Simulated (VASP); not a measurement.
# Al16CN14 (a cell with a defect) in VASP: further runs, part 2 of 2

VASP 6.6.1. The steps go on from the part before.

### 4 Single point, PBE

Contents of INCAR:

```
SYSTEM = Al16CN14
PREC = Accurate
ENCUT = 520
EDIFF = 1E-6
ISMEAR = 0
SIGMA = 0.01
LREAL = Auto
LASPH = .TRUE.
NELM = 100
ALGO = Normal
ISIF = 2
LWAVE = .FALSE.
LCHARG = .TRUE.
GGA = PE
LELF = .TRUE.
LVHAR = .TRUE.
NBANDS = 82
```

Contents of KPOINTS:

```
Automatic mesh
0
Gamma
  1 1 1
  0.25 0.25 0.25
```

Contents of POSCAR:

```
Al16CN14
1.0
    6.2595139128      0.0000000578      0.0000000000
   -3.1297570064      5.4208980350      0.0000000000
    0.0000000000      0.0000000000     10.0348065929
Al N C
16 14 1
Direct
    0.3335617487      0.1676197378      0.2514156910
    0.1669911613      0.3315905387      0.4987585623
    0.3347641525      0.1662151863      0.7503562219
    0.1643068462      0.3327866476      1.0003483692
    0.3333470765      0.6664567847      0.2526374125
    0.1682736661      0.8333221266      0.5013192158
    0.3349603544      0.6660885730      0.7498655984
    0.1679222633      0.8337412906      0.9971144071
    0.8282162552      0.1664112177      0.2533313178
    0.6707664894      0.3356708852      0.5006789703
    0.8346997110      0.1664052939      0.7496192776
    0.6660554068      0.3317041196      0.9990347597
    0.8111483149      0.6551870803      0.2521908245
    0.6705057111      0.8343896258      0.5005622873
    0.8359283098      0.6665557440      0.7464455514
    0.6673215525      0.8353029023      0.9975581353
    0.3347879577      0.1665448696      0.4384413690
    0.1627354422      0.3309972239      0.1902034249
    0.3304028743      0.1675261794      0.9425293490
    0.1699845008      0.3319035898      0.6901218933
    0.3344441505      0.6692112964      0.4398298054
    0.3320505225      0.6670487820      0.9413494466
    0.1730876389      0.8338104122      0.6937804137
    0.8321867402      0.1673140022      0.4410307136
    0.6600978712      0.3280621894      0.1870110265
    0.8331868638      0.1687375035      0.9395898646
    0.6673878608      0.3295364476      0.6933923603
    0.6637092464      0.8352467435      0.1858009004
    0.8332102422      0.6673285380      0.9422086757
    0.6681942763      0.8323415500      0.6932854933
    0.8381701780      0.6701728322      0.4388473279
```

The run is started by

```bash
$ cat potpaw_PBE.64/Al/POTCAR potpaw_PBE.64/N/POTCAR potpaw_PBE.64/C/POTCAR > POTCAR
$ mpirun -np 1 vasp_std > vasp.out
```

It took 7.5 min on 1 thread of Intel Xeon Platinum 8259CL at 2.50GHz (Skylake/Cascade Lake), shared host; peak memory 0.48 GiB.

It converged, with:

```
Free energy            : -225.4343 eV
Pressure               : 1.2 GPa
Largest force          : 0.264 eV/Å
Band gap on the k mesh : 2.65 eV
```

Forces on the atoms (eV/Å):
```
Al  -0.204 -0.063  0.079
Al  -0.149  0.087 -0.002
Al   0.105 -0.069  0.019
Al  -0.123  0.077  0.059
Al   0.094 -0.054 -0.116
Al  -0.108  0.093 -0.002
Al   0.123 -0.059 -0.017
Al  -0.143  0.030 -0.002
Al   0.230 -0.126  0.034
Al  -0.126  0.069  0.016
Al   0.124 -0.079 -0.004
Al  -0.101  0.075 -0.116
Al  -0.015  0.171  0.084
Al  -0.085  0.065  0.031
Al   0.121 -0.074  0.011
Al  -0.097  0.065  0.064
N    0.161 -0.117  0.067
N   -0.031  0.154  0.076
N    0.183 -0.056 -0.039
N   -0.175  0.095  0.001
N    0.135 -0.065 -0.076
N    0.129 -0.167  0.084
N   -0.172  0.108 -0.019
N    0.158 -0.079 -0.023
N    0.135 -0.010 -0.202
N    0.154 -0.087  0.013
N   -0.184  0.105 -0.022
N   -0.199 -0.042  0.029
N    0.161 -0.046 -0.069
N   -0.222  0.123  0.031
C    0.121 -0.126  0.009
```

Stress tensor (GPa, compression positive):
```
 1.15 -0.29  0.22
-0.29  0.04  0.18
 0.22  0.18  2.55
```

Levels at points of the mesh, in eV from the valence-band top:
```tsv
k point	band 59	band 60	band 61	band 62	band 63	band 64
(0.25, 0.25, 0.25)	-0.58	-0.23	-0.10	2.68	3.22	3.66
```

Caveat: the k points lie up to 1.16 Å⁻¹ apart.

### 5 Single point, PBE

Contents of INCAR:

```
SYSTEM = Al16CN14
PREC     = Accurate       ! precision mode
ENCUT    = 520            ! plane-wave cutoff, eV
EDIFF    = 1E-6           ! SCF threshold, eV
ISMEAR   = 0              ! smearing method
SIGMA    = 0.01           ! smearing width, eV
LREAL    = Auto         
LASPH    = .True.         ! aspherical terms in the spheres
NELM     = 80             ! most SCF steps
ALGO     = Normal         ! electronic algorithm
ISIF     = 2              ! what is computed and relaxed
LWAVE    = .False.        ! write WAVECAR
LCHARG   = .False.        ! write CHGCAR
GGA      = PE             ! functional
NBANDS   = 82             ! bands
NELECT   = 120.0
```

KPOINTS is that of step 4.

Contents of POSCAR:

```
Al16CN14
1.0
    6.2595139128      0.0000000578      0.0000000000
   -3.1297570064      5.4208980350      0.0000000000
    0.0000000000      0.0000000000     10.0348065929
Al N C
16 14 1
Direct
    0.3471611704      0.2041227981      0.2632863660
    0.1642061474      0.3326615165      0.5031648137
    0.3423676092      0.1817981444      0.7470020331
    0.1609667339      0.3322250678      0.9979736400
    0.3446969549      0.6458723442      0.2658316878
    0.1763382235      0.8400713865      0.5083620281
    0.3411475333      0.6621992982      0.7462474562
    0.1637422768      0.8332928146      0.9343810081
    0.8245724907      0.1640782038      0.2540685374
    0.6804505885      0.3394820676      0.5012606165
    0.8348553327      0.1680481218      0.7512303720
    0.6623646355      0.3296744500      0.9958217440
    0.7862114274      0.6438049295      0.2532624198
    0.6794913070      0.8451048877      0.5012590353
    0.8234083709      0.6625370664      0.7437713907
    0.6618302685      0.8352160618      0.9959996979
    0.3404067735      0.1725210640      0.4432488583
    0.1589122809      0.3301799346      0.1907494136
    0.3303667573      0.1725029278      0.9401739971
    0.1674632511      0.3323908796      0.6896827976
    0.3387314495      0.6735127069      0.4458764932
    0.3301537416      0.6634586867      0.9392072718
    0.1722435826      0.8359108683      0.7058722316
    0.8366559395      0.1718455764      0.4393576703
    0.6536826156      0.3220956481      0.1854018860
    0.8299469369      0.1675645702      0.9405481721
    0.6708598844      0.3322247628      0.6905873479
    0.6527558679      0.8324209726      0.1863459405
    0.8240598698      0.6647339821      0.9411268559
    0.6703757270      0.8367607643      0.6899630152
    0.8505700469      0.6795245056      0.4358728925
```

The run is started by

```bash
$ cat potpaw_PBE.64/Al/POTCAR potpaw_PBE.64/N/POTCAR potpaw_PBE.64/C/POTCAR > POTCAR
$ mpirun -np 1 vasp_std > vasp.out
```

Wall time 8.2 min (1 thread of Intel Xeon Platinum 8259CL at 2.50GHz (Skylake/Cascade Lake), shared host); peak memory 0.47 GiB.

The run converged. Its results:

* Free energy: -239.2160 eV
* Largest force: 0.282 eV/Å

Forces on the atoms (eV/Å):
```
Al  -0.059 -0.095  0.018
Al  -0.097  0.037 -0.005
Al   0.076 -0.097 -0.002
Al  -0.113  0.073  0.027
Al   0.083 -0.037 -0.148
Al  -0.110  0.148  0.003
Al   0.123 -0.114 -0.024
Al  -0.203  0.094  0.036
Al   0.118 -0.073  0.003
Al  -0.148  0.004 -0.008
Al   0.168 -0.064  0.015
Al  -0.107  0.071 -0.019
Al   0.026  0.089 -0.002
Al  -0.136  0.089 -0.019
Al   0.136 -0.045  0.052
Al  -0.111  0.049  0.045
N    0.148 -0.115  0.189
N   -0.093  0.136  0.007
N    0.149 -0.105 -0.065
N   -0.196  0.135  0.016
N    0.176 -0.065 -0.066
N    0.232 -0.136  0.085
N   -0.183  0.099 -0.027
N    0.180 -0.074 -0.025
N   -0.029  0.003  0.019
N    0.163 -0.087 -0.005
N   -0.207  0.130 -0.074
N   -0.184  0.033 -0.024
N    0.183 -0.042 -0.075
N   -0.176  0.085  0.045
C    0.194 -0.126  0.029
```

Levels at points of the mesh, in eV from the Fermi level:
```tsv
k point	band 56	band 57	band 58	band 59	band 60	band 61	band 62	band 63	band 64	band 65
(0.25, 0.25, 0.25)	-1.21	-1.01	-0.73	-0.56	-0.08	1.16	3.41	3.95	4.23	5.00
```

Caveat: the k points lie up to 1.16 Å⁻¹ apart; the cell carries a net charge on a neutralising background, which shifts energy and pressure; the cell is charged against a uniform background, so pressure and absolute levels hang on convention.

### 6 Single point, PBE, collinear spin

Contents of INCAR:

```
SYSTEM = Al16CN14
PREC = Accurate
ENCUT = 520
EDIFF = 1E-7
ISMEAR = 0
SIGMA = 0.01
LREAL = Auto
LASPH = .True.
NELM = 150
ALGO = Normal
ISIF = 2
LWAVE = .False.
LCHARG = .True.
ISPIN = 2
MAGMOM = 0.04 0 0 0 0.01 0 0 0.02 0 0 0 0 0.03 0 0 0 0.03 0.02 0 0 0.01 0 0 0 0.02 0 0 0.04 0.04 0 0
LORBIT = 11
NUPDOWN = 1.0
GGA = PE
LELF = .True.
LVHAR = .True.
NBANDS = 86
NELECT = 123.0
```

KPOINTS is that of step 5.

Contents of POSCAR:

```
Al16CN14
1.0
    6.2595139086      0.0000000608      0.0000000000
   -3.1297570086      5.4208980308      0.0000000000
    0.0000000000      0.0000000000     10.0348065900
Al N C
16 14 1
Direct
    0.3451372858      0.1633663202      0.2536326928
    0.1705385281      0.3368305817      0.4973332076
    0.3325190933      0.1638605503      0.7516595660
    0.1636238126      0.3301519325      1.0031017086
    0.3343132421      0.6832048998      0.2484964860
    0.1724683260      0.8388865773      0.4989514813
    0.3330663996      0.6669044036      0.7504805248
    0.1505967852      0.8186229510      1.0093791173
    0.8323704387      0.1649271590      0.2508821715
    0.6749284314      0.3409421672      0.4988174727
    0.8341456641      0.1660851699      0.7486760440
    0.6632308470      0.3289136733      0.9992945131
    0.8307140078      0.6581877975      0.2428765278
    0.6722613365      0.8350453390      0.4965811692
    0.8337181343      0.6662612966      0.7443754358
    0.6636086352      0.8322637571      0.9968828050
    0.3402549188      0.1754377129      0.4421857038
    0.1715201844      0.3314588312      0.1921704968
    0.3233320179      0.1577528270      0.9435879924
    0.1696763629      0.3326790908      0.6901128515
    0.3366127666      0.6725821866      0.4388717959
    0.3269604760      0.6647965990      0.9413536279
    0.1717127729      0.8335611489      0.6917520316
    0.8350160935      0.1699019984      0.4401542474
    0.6681988386      0.3268786614      0.1854331966
    0.8319628757      0.1668661153      0.9382740395
    0.6663773147      0.3286276395      0.6919190186
    0.6697913069      0.8333547666      0.1840298717
    0.8222851315      0.6617442692      0.9348617235
    0.6661798247      0.8324744399      0.6904368689
    0.8434347694      0.6745188531      0.4342572176
```

Potentials or basis: VASP PAW PBE potentials, release 64 (Al, N, C).

The run is started by

```bash
$ cat potpaw_PBE.64/Al/POTCAR potpaw_PBE.64/N/POTCAR potpaw_PBE.64/C/POTCAR > POTCAR
$ mpirun -np 1 vasp_std > vasp.out
```

OUTCAR:

```text
SYSTEM = Al16CN14
   PREC = Accurate
   ENCUT = 520
   EDIFF = 1E-7
   ISMEAR = 0
   LREAL = Auto
   LASPH = .True.
   NELM = 150
   ISIF = 2
   ISPIN = 2
   LORBIT = 11
   NUPDOWN = 1.0
   GGA = PE
   NELECT = 123.0

 ion  position               nearest neighbor table
   1  0.345  0.163  0.254-  25 1.88  17 1.89  18 1.95   5 2.97   6 3.03  10 3.04   9 3.05  13 3.07
                            12 3.08   8 3.09   2 3.09   4 3.14  13 3.19   9 3.21   5 3.29
   2  0.171  0.337  0.497-  17 1.88  24 1.91  21 1.91  20 1.93   9 3.08   1 3.09   7 3.11  11 3.11
                            10 3.12   6 3.12   5 3.12  14 3.13  14 3.13   3 3.13   6 3.14  10 3.14
   3  0.333  0.164  0.752-  23 1.89  20 1.90  27 1.91  19 1.93  12 3.06   6 3.09   4 3.11   7 3.11
                            15 3.12  11 3.13   2 3.13  11 3.13  15 3.14  10 3.14   7 3.15   8 3.19
   4  0.164  0.330  0.003-  19 1.90  18 1.90  26 1.91  22 1.92   9 3.07   8 3.10   3 3.11  11 3.12
                             5 3.12  16 3.12   7 3.12  12 3.13  12 3.13  16 3.14   1 3.14   8 3.16
[... 1255 lines left out ...]
 -----------------------------------------------------------------------------------
    total drift:                                0.005761      0.003300      0.014025

  FREE ENERGIE OF THE ION-ELECTRON SYSTEM (eV)
  ---------------------------------------------------
  free  energy   TOTEN  =      -216.3967598116 eV

  energy  without entropy=     -216.3967598116  energy(sigma->0) =     -216.39675981

 total charge

# of ion       s       p       d       tot
------------------------------------------
    1        0.388   0.408   0.000   0.796
    2        0.375   0.429   0.000   0.804
    3        0.376   0.432   0.000   0.809
    4        0.376   0.434   0.000   0.810
    5        0.370   0.387   0.000   0.757
    6        0.391   0.453   0.000   0.844
[... 23 lines left out ...]
   30        1.231   2.613   0.000   3.845
   31        0.863   1.677   0.000   2.540
--------------------------------------------------
tot         24.234  45.089   0.000  69.323

 magnetization (x)

# of ion       s       p       d       tot
------------------------------------------
    1        0.035   0.039   0.000   0.074
    2        0.001   0.003   0.000   0.003
    3        0.000   0.000   0.000   0.000
    4       -0.000   0.000   0.000  -0.000
    5        0.012   0.020   0.000   0.032
    6       -0.000  -0.000   0.000  -0.000
[... 23 lines left out ...]
   30        0.000   0.002   0.000   0.003
   31       -0.000  -0.001   0.000  -0.001
--------------------------------------------------
tot          0.116   0.207   0.000   0.323
```

OSZICAR:

```text
N       E                     dE             d eps       ncg     rms          rms(c)
DAV:   1     0.509557900510E+03    0.50956E+03   -0.56274E+04  2064   0.128E+03
DAV:   2    -0.197697789234E+03   -0.70726E+03   -0.67947E+03  2560   0.258E+02
DAV:   3    -0.251708662909E+03   -0.54011E+02   -0.53607E+02  2504   0.748E+01
DAV:   4    -0.252547522830E+03   -0.83886E+00   -0.83577E+00  2544   0.100E+01
DAV:   5    -0.252562824449E+03   -0.15302E-01   -0.15288E-01  2584   0.131E+00    0.332E+01
DAV:   6    -0.216389631644E+03    0.36173E+02   -0.14850E+02  2400   0.341E+01    0.116E+01
DAV:   7    -0.216524418100E+03   -0.13479E+00   -0.54542E+00  2432   0.715E+00    0.775E+00
DAV:   8    -0.216406339921E+03    0.11808E+00   -0.53412E-01  2504   0.277E+00    0.165E+00
DAV:   9    -0.216393783099E+03    0.12557E-01   -0.82550E-02  2576   0.101E+00    0.723E-01
DAV:  10    -0.216395126178E+03   -0.13431E-02   -0.15490E-02  2496   0.408E-01    0.443E-01
DAV:  11    -0.216396318257E+03   -0.11921E-02   -0.27692E-03  2448   0.177E-01    0.170E-01
DAV:  12    -0.216396693394E+03   -0.37514E-03   -0.77936E-04  2544   0.130E-01    0.572E-02
DAV:  13    -0.216396747525E+03   -0.54131E-04   -0.39975E-04  2560   0.782E-02    0.306E-02
DAV:  14    -0.216396754992E+03   -0.74671E-05   -0.61271E-05  2480   0.305E-02    0.150E-02
DAV:  15    -0.216396758629E+03   -0.36364E-05   -0.32605E-05  2416   0.163E-02    0.747E-03
DAV:  16    -0.216396759645E+03   -0.10165E-05   -0.57786E-06  2576   0.809E-03    0.395E-03
DAV:  17    -0.216396759873E+03   -0.22818E-06   -0.19571E-06  2480   0.435E-03    0.264E-03
DAV:  18    -0.216396759812E+03    0.61719E-07   -0.52935E-07  2328   0.290E-03
   1 F= -.21639676E+03 E0= -.21639676E+03  d E =-.180746E-45  mag=     1.0000
```

stdout:

```text
POSCAR found type information on POSCAR AlN C
 POSCAR found :  3 types and      31 ions
 scaLAPACK will be used
 LDA part: xc-table for (Slater+PW92), standard interpolation
 POSCAR, INCAR and KPOINTS ok, starting setup
 FFT: planning ... GRIDC
 FFT: planning ... GRID_SOFT
 FFT: planning ... GRID
 WAVECAR not read
 entering main loop
 the old and the new charge density differ
 old charge density:   122.00000 new  123.00000
    0.332E+01
```

Run time: 23 min. Hardware: 1 thread of Intel Xeon Platinum 8259CL at 2.50GHz (Skylake/Cascade Lake), shared host; peak memory 0.7 GiB.

Results:

```yaml
Free_energy: -216.3968 eV
Largest_force: 0.436 eV/Å
Net_moment: 1.00 μB per cell
Site_moments: Al +0.07, +0.00, -0.00, +0.03, +0.02, +0.05 (each value once); N +0.02, +0.01, +0.00, -0.00, +0.04, +0.03 (each value once); C -0.00 μB
Valence_electrons_inside_the_program's_atomic_spheres: Al 0.80, 0.81, 0.76, 0.84, 0.78, 0.82 (each value once); N 3.86, 3.80, 3.82, 3.84, 3.83, 3.85, 3.88 (each value once); C 2.54
```

Forces in eV/Å, atoms in the order of the input:
```
Al  -0.373 -0.029 -0.012
Al  -0.181  0.114 -0.022
Al   0.117 -0.056  0.027
Al  -0.095  0.063  0.125
Al   0.099 -0.275 -0.099
Al  -0.104  0.069  0.007
Al   0.119 -0.059  0.012
Al  -0.099  0.149 -0.020
Al   0.418 -0.119  0.032
Al  -0.087  0.094  0.033
Al   0.114 -0.069  0.017
Al  -0.149  0.020 -0.196
Al   0.024  0.282  0.125
Al  -0.091  0.071  0.039
Al   0.137 -0.084  0.007
Al  -0.079  0.077  0.082
N    0.229 -0.193  0.059
N   -0.107  0.128  0.060
N    0.242 -0.043 -0.045
N   -0.170  0.071 -0.018
N    0.170 -0.096 -0.017
N    0.160 -0.133 -0.022
N   -0.189  0.102 -0.025
N    0.152 -0.068 -0.018
N   -0.098  0.036 -0.116
N    0.126 -0.105 -0.024
N   -0.192  0.106 -0.018
N   -0.236  0.078  0.001
N    0.218 -0.118  0.028
N   -0.205  0.144  0.006
C    0.129 -0.159 -0.006
```

Caveat: the k points lie up to 1.16 Å⁻¹ apart; the cell carries a net charge on a neutralising background, which shifts energy and pressure; the cell is charged against a uniform background, so pressure and absolute levels hang on convention; the total moment is fixed, so each spin has its own Fermi level.
